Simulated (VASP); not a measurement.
# K16LiPt8C16 (a cell with a defect) in VASP: single point with HSE06

Aim: the single point of K16LiPt8C16 (a cell with a defect) with HSE06.

Program: VASP 6.6.1. These are calculated values, not measurements. Logs are shortened: lines on timing, memory, paths and dates and some standing lists are left out, and cuts for length are marked.

## 1. The cell of the first run

The cell holds a defect, 41 atoms: a = 10.197 Å, b = 10.197 Å, c = 10.382 Å, α = 90.00°, β = 90.00°, γ = 120.00°.

## 2. Single point, HSE06

File POSCAR:

```
K16LiPt8C16
1.0
   10.1972583600      0.0000000600      0.0000000000
   -5.0986292300      8.8310847600      0.0000000000
    0.0000000000      0.0000000000     10.3823913100
K Pt C Li
16 8 16 1
Direct
    0.1581394000      0.3438472500      0.3935817200
    0.3331979200      0.1680559800      0.0316734400
    0.1615338600      0.3402785800      0.8834205100
    0.3332213100      0.1674586900      0.6307742800
    0.1586053000      0.8188635000      0.3933791100
    0.3330571800      0.6685360800      0.1201806300
    0.1611538400      0.8240261200      0.8837442800
    0.3318978700      0.6678609100      0.6248207900
    0.6840483800      0.3438152500      0.3936067300
    0.8335733500      0.1690009500      0.1203421200
    0.6770476000      0.3402968900      0.8836958500
    0.8336615600      0.1692243500      0.6253862100
    0.6669844400      0.8345745800      0.3955229900
    0.8338437000      0.6683491300      0.1201040600
    0.6666386100      0.8344318200      0.8842467000
    0.8342676200      0.6676159800      0.6248114200
    0.0366168500      0.0203997300      0.2520137600
   -0.0036878300     -0.0005014500      0.7518477800
    0.0004599400      0.5026016400      0.2487659400
   -0.0002442600      0.5012758600      0.7489252200
    0.4821861700      0.0203511400      0.2536329000
    0.5017611200     -0.0006498600      0.7534842300
    0.4816961400      0.4649388800      0.2496095900
    0.5016032300      0.5048020600      0.7494120300
    0.0333247700      0.0186250500      0.4422963700
    0.0056064200      0.0045411600      0.0626775800
    0.0016290900      0.0023769700      0.9419854600
    0.0041083100      0.0035597600      0.5606592700
    0.0005015200      0.5026443500      0.4389308700
    0.0001141800      0.5018606700      0.0592322700
   -0.0001185500      0.5015232100      0.9388468500
   -0.0000132900      0.5016993900      0.5592593000
    0.4841022300      0.0182105200      0.4439234500
    0.4970966100      0.0048398200      0.0643038100
    0.4991177400      0.0022404900      0.9436383800
    0.4982393300      0.0033566100      0.5623035000
    0.4824850600      0.4665754100      0.4399268800
    0.4974679000      0.4964740500      0.0602604800
    0.4990798700      0.4999248300      0.9395462800
    0.4973456600      0.4961625000      0.5582349600
    0.3340040700      0.1705287300      0.3107172800
```

File INCAR.step1:

```
SYSTEM = K16LiPt8C16
PREC     = Accurate       ! precision mode
ENCUT    = 520            ! plane-wave cutoff, eV
EDIFF    = 1E-5           ! SCF threshold, eV
ISMEAR   = 0              ! smearing method
SIGMA    = 0.01           ! smearing width, eV
LREAL    = Auto         
LASPH    = .TRUE.         ! aspherical terms in the spheres
NELM     = 100            ! most SCF steps
ALGO     = Normal         ! electronic algorithm
ISIF     = 2              ! what is computed and relaxed
LWAVE    = .TRUE.         ! write WAVECAR
LCHARG   = .FALSE.        ! write CHGCAR
GGA      = PE             ! functional
NELECT   = 290.0        
NBANDS   = 172            ! bands
LUSENCCL = .FALSE.
```

File INCAR.step2:

```
SYSTEM = K16LiPt8C16
PREC     = Accurate       ! precision mode
ENCUT    = 520            ! plane-wave cutoff, eV
EDIFF    = 1E-6           ! SCF threshold, eV
ISMEAR   = 0              ! smearing method
SIGMA    = 0.01           ! smearing width, eV
LREAL    = Auto         
LASPH    = .TRUE.         ! aspherical terms in the spheres
NELM     = 100            ! most SCF steps
ALGO     = Normal         ! electronic algorithm
ISIF     = 2              ! what is computed and relaxed
LWAVE    = .FALSE.        ! write WAVECAR
LCHARG   = .FALSE.        ! write CHGCAR
GGA      = PE             ! functional
LHFCALC  = .TRUE.         ! exact exchange
HFSCREEN = 0.2079         ! screening, 1/A
PRECFOCK = Fast         
ISTART   = 1            
NELECT   = 290.0        
NBANDS   = 172            ! bands
LUSENCCL = .FALSE.
```

File KPOINTS:

```
regular mesh
0
G
  1 1 1
  0 0 0
```

Potentials or basis: VASP PAW PBE potentials, release 64 (K_sv, Pt, C, Li_sv).

On the command line:

```
cat potpaw_PBE.64/K_sv/POTCAR potpaw_PBE.64/Pt/POTCAR potpaw_PBE.64/C/POTCAR potpaw_PBE.64/Li_sv/POTCAR > POTCAR
cp INCAR.step1 INCAR
mpirun -np 1 vasp_gam > vasp.out
cp INCAR.step2 INCAR
mpirun -np 1 vasp_gam > vasp.out
```

OUTCAR:

```text
SYSTEM = K16LiPt8C16
   PREC = Accurate
   ENCUT = 520
   EDIFF = 1E-6
   ISMEAR = 0
   LREAL = Auto
   LASPH = .TRUE.
   NELM = 100
   ISIF = 2
   GGA = PE
   LHFCALC = .TRUE.
   HFSCREEN = 0.2079
   PRECFOCK = Fast
   ISTART = 1
   NELECT = 290.0

 ion  position               nearest neighbor table
   1  0.158  0.344  0.394-  29 2.83  37 2.93  19 3.17  41 3.20  17 3.24  23 3.25   8 3.74  12 3.74

   2  0.333  0.168  0.032-  41 2.90  34 2.91  26 2.91  38 2.92  11 3.40   7 3.40   3 3.40  23 3.46
                            17 3.48  21 3.49
   3  0.162  0.340  0.883-  31 2.91  20 3.17  18 3.31  24 3.31   2 3.40  10 3.80   6 3.80
   4  0.333  0.167  0.631-  24 3.22  18 3.23  22 3.23
   5  0.159  0.819  0.393-  29 2.83  25 2.94  19 3.17  21 3.23  17 3.24   8 3.74  16 3.74
   6  0.333  0.669  0.120-  19 3.23  23 3.40  21 3.41   7 3.79   3 3.80
   7  0.161  0.824  0.884-  31 2.90  20 3.18  22 3.30  18 3.30   2 3.40  14 3.79   6 3.79
   8  0.332  0.668  0.625-  20 3.20  24 3.21  22 3.22   1 3.74   5 3.74  13 3.80
   9  0.684  0.344  0.394-  29 2.83  37 2.93  19 3.17  21 3.23  23 3.25  16 3.74  12 3.74
  10  0.834  0.169  0.120-  19 3.23  17 3.40  21 3.41  11 3.80   3 3.80
  11  0.677  0.340  0.884-  31 2.91  20 3.17  22 3.30  24 3.31   2 3.40  14 3.80  10 3.80
  12  0.834  0.169  0.625-  20 3.20  18 3.22  22 3.22   9 3.74   1 3.74  13 3.80
  13  0.667  0.835  0.396-  17 3.59  21 3.59  23 3.60  16 3.79   8 3.80  12 3.80
  14  0.834  0.668  0.120-  19 3.22  23 3.40  17 3.41   7 3.79  11 3.80
  15  0.667  0.834  0.884-  22 3.21  18 3.22  24 3.23
  16  0.834  0.668  0.625-  20 3.20  24 3.21  18 3.21   9 3.74   5 3.74  13 3.79
  17  0.037  0.020  0.252-  25 1.98  26 1.98  41 2.70   5 3.24   1 3.24  10 3.40  14 3.41   2 3.48
                            13 3.59
  18  0.996  0.999  0.752-  27 1.97  28 1.99  16 3.21  12 3.22  15 3.22   4 3.23   7 3.30   3 3.31
[... 13 lines left out ...]
  25  0.033  0.019  0.442-  28 1.26  17 1.98   5 2.94
  26  0.006  0.005  0.063-  27 1.25  17 1.98   2 2.91
  27  0.002  0.002  0.942-  26 1.25  18 1.97
  28  0.004  0.004  0.561-  25 1.26  18 1.99
  29  0.001  0.503  0.439-  32 1.25  19 1.97   5 2.83   1 2.83   9 2.83
  30  0.000  0.502  0.059-  31 1.25  19 1.97
  31  1.000  0.502  0.939-  30 1.25  20 1.97   7 2.90  11 2.91   3 2.91
  32  1.000  0.502  0.559-  29 1.25  20 1.97
  33  0.484  0.018  0.444-  36 1.26  21 1.98
  34  0.497  0.005  0.064-  35 1.25  21 1.98   2 2.91
  35  0.499  0.002  0.944-  34 1.25  22 1.97
  36  0.498  0.003  0.562-  33 1.26  22 1.99
  37  0.482  0.467  0.440-  40 1.26  23 1.98   9 2.93   1 2.93
  38  0.497  0.496  0.060-  39 1.25  23 1.99   2 2.92
  39  0.499  0.500  0.940-  38 1.25  24 1.97
  40  0.497  0.496  0.558-  37 1.26  24 1.99
  41  0.334  0.171  0.311-  23 2.68  17 2.70  21 2.70   2 2.90   1 3.20

  LATTYP: Found a hexagonal cell.
 ALAT       =    10.1972583600
 C/A-ratio  =     1.0181551691

  Lattice vectors:

 A1 = (  10.1972583600,   0.0000000600,   0.0000000000)
 A2 = (  -5.0986292300,   8.8310847600,   0.0000000000)
[... 203 lines left out ...]
  volume/ion in A,a.u.               =      22.80       153.89
  Fermi-wavevector in a.u.,A,eV,Ry     =   1.108177  2.094151 16.708726  1.228057
  Thomas-Fermi vector in A             =   2.244701
   LORBIT       =      0    0 simple, 1 ext, 2 COOP (PROOUT), +10 PAW based schemes
   GGA     = PE    functional components
   LHFCALC =     T    Hartree Fock is set to
   PRECFOCK=fast      Normal, Fast or Accurate (Low or Medium for compatibility)
   ENCUT4O =  -1.0   cutoff for four orbital integrals eV
   NKREDX  =     1    reduce k-point grid by
   NKREDY  =     1    reduce k-point grid by
   NKREDZ  =     1    reduce k-point grid by
   AEXX    =    0.2500 exact exchange contribution
   HFSCREEN=    0.2079 screening length (either q_TF or 0.3 A-1)
   HFSCREENC=   0.2079 screening length for correlation (either q_TF or 0.3 A-1)
   ENCUTFOCK=  -1.0 apply spherical cutoff to Coloumb kernel
   IVDW    =     0    specifies the selected vdW correction
   LEPSILON=     F    determine dielectric tensor
   LRPA    =     F    only Hartree local field effects (RPA)
 non-spin polarized calculation
 Gauss-broadening in eV      SIGMA  =   0.01
  energy-cutoff  :      520.00
  volume of cell :      934.96
 maximum number of plane-waves:     12545
 NGX is ok and might be reduce to    80
  NGX = 40; NGY = 40; NGZ = 40

 number of electron     290.0000007 magnetization

 Free energy of the ion-electron system (eV)
  ---------------------------------------------------
  ext. energy  EPLUGINS =         0.00000000
  ---------------------------------------------------
  free energy    TOTEN  =      -248.44014612 eV

  energy without entropy =     -248.44014612  energy(sigma->0) =     -248.44014612

 E-fermi :   1.3328     XC(G=0):  -6.9220

 val. band max:        1.2467181813   @ k =   0.0000   0.0000   0.0000
 cond. band min:       2.7751034803   @ k =   0.0000   0.0000   0.0000
 fundamental gap:      1.5283852990
 Fermi energy:         1.3328147779

 k-point     1 :       0.0000    0.0000    0.0000
  band No.  band energies     occupation
      1     -48.5750      2.00000
      2     -32.3835      2.00000
      3     -31.6392      2.00000
      4     -31.6350      2.00000
      5     -31.6325      2.00000
      6     -31.6298      2.00000
[... 149 lines left out ...]
    156       4.6413      0.00000
    157       5.3585      0.00000
 [bands above 157 left out]

------------------------ aborting loop because EDIFF is reached ----------------------------------------

  FORCE on cell =-STRESS in cart. coord.  units (eV):
  Direction    XX          YY          ZZ          XY          YZ          ZX
  --------------------------------------------------------------------------------------
  -------------------------------------------------------------------------------------
  Total       -0.2036432     -0.3308993     25.1337027     -0.0667942     -0.0196621      0.0177857
  in kB       -0.3489681     -0.5670373     43.0697336     -0.1144601     -0.0336935      0.0304780
  external PRESSURE =      14.0512428 kB  Pullay stress =       0.0000000 kB

 VOLUME and BASIS-vectors are now :
 -----------------------------------------------------------------------------
  energy-cutoff  :      520.00
  volume of cell :      934.96
      direct lattice vectors                 reciprocal lattice vectors
    10.197258360  0.000000060  0.000000000     0.098065574  0.056618186 -0.000000000
    -5.098629230  8.831084760  0.000000000    -0.000000001  0.113236372  0.000000000
     0.000000000  0.000000000 10.382391310     0.000000000 -0.000000000  0.096316925

 POSITION                                       TOTAL-FORCE (eV/Angst)
 -----------------------------------------------------------------------------------
     -0.14056      3.03654      4.08632        -0.004513      0.000199      0.051028
      2.54085      1.48412      0.32885        -0.000173      0.002282     -0.019432
     -0.08775      3.00503      9.17202         0.013448     -0.004473      0.052329
      2.54413      1.47884      6.54895        -0.000617      0.000358     -0.029732
     -2.55774      7.23145      4.08422         0.002923      0.008138      0.052120
     -0.01235      5.90390      1.24776         0.017927      0.011304     -0.036617
[... 33 lines left out ...]
      2.54181      4.38165      5.79581         0.000170     -0.227729     -1.074277
      2.53646      1.50595      3.22599         0.000371     -0.006588     -0.023245
 -----------------------------------------------------------------------------------
    total drift:                               -0.003089     -0.026864     -0.001010

  FREE ENERGIE OF THE ION-ELECTRON SYSTEM (eV)
  ---------------------------------------------------
  free  energy   TOTEN  =      -248.4401461195 eV

  energy  without entropy=     -248.4401461195  energy(sigma->0) =     -248.44014612
```

It took 4.4 min on 1 × NVIDIA H100 80GB with 1 thread of Intel Xeon Platinum 8481C at 2.70GHz (Sapphire Rapids), shared host; peak memory 1.7 GiB.

What came out:

```
Free energy   : -248.4401 eV
Largest force : 1.111 eV/Å
```

Forces on the atoms (eV/Å):
```
K   -0.005  0.000  0.051
K    0.000  0.002 -0.019
K    0.013 -0.004  0.052
K   -0.001  0.000 -0.030
K    0.003  0.008  0.052
K    0.018  0.011 -0.037
K   -0.004  0.014  0.048
K    0.002  0.004 -0.059
K    0.003 -0.004  0.053
K   -0.002 -0.019 -0.037
K   -0.013 -0.006  0.051
K    0.004  0.000 -0.067
K   -0.002  0.001  0.020
K   -0.019  0.012 -0.039
K    0.001 -0.003  0.070
K   -0.006  0.003 -0.062
Pt  -0.057 -0.032 -0.004
Pt   0.004  0.003 -0.010
Pt   0.002 -0.004  0.004
Pt   0.002  0.000 -0.002
Pt   0.054 -0.030 -0.002
Pt  -0.005  0.003 -0.016
Pt  -0.003  0.060 -0.005
Pt   0.001 -0.005 -0.011
C   -0.184 -0.113  1.077
C    0.014  0.010 -1.105
C   -0.036 -0.020  1.101
C    0.190  0.114 -1.080
C    0.000 -0.020  1.107
C   -0.003 -0.002 -1.097
C    0.007 -0.006  1.111
C    0.003  0.006 -1.090
C    0.184 -0.113  1.067
C   -0.016  0.003 -1.098
C    0.032 -0.015  1.101
C   -0.187  0.112 -1.076
C    0.005  0.223  1.074
C   -0.001 -0.007 -1.104
C    0.000  0.045  1.109
C    0.000 -0.228 -1.074
Li   0.000 -0.007 -0.023
```

Levels at points of the mesh, in eV from the Fermi level:
```
           k point  band 143  band 144  band 145  band 146  band 147  band 148
(0.00, 0.00, 0.00)     -0.15     -0.09     -0.09      1.44      1.66      1.66
```

Caveat: the k points lie up to 0.71 Å⁻¹ apart; the cell carries a net charge on a neutralising background, which shifts energy and pressure; the cell is charged against a uniform background, so pressure and absolute levels hang on convention; the cutoff is under 1.25 times the usual one of these potentials, so pressure, stress and relaxed cells hold a basis-set (Pulay) error; the PAW data sets were made with another functional, which shifts forces and pressure a little; spin-orbit coupling is left out, which moves the levels of the heavy elements.
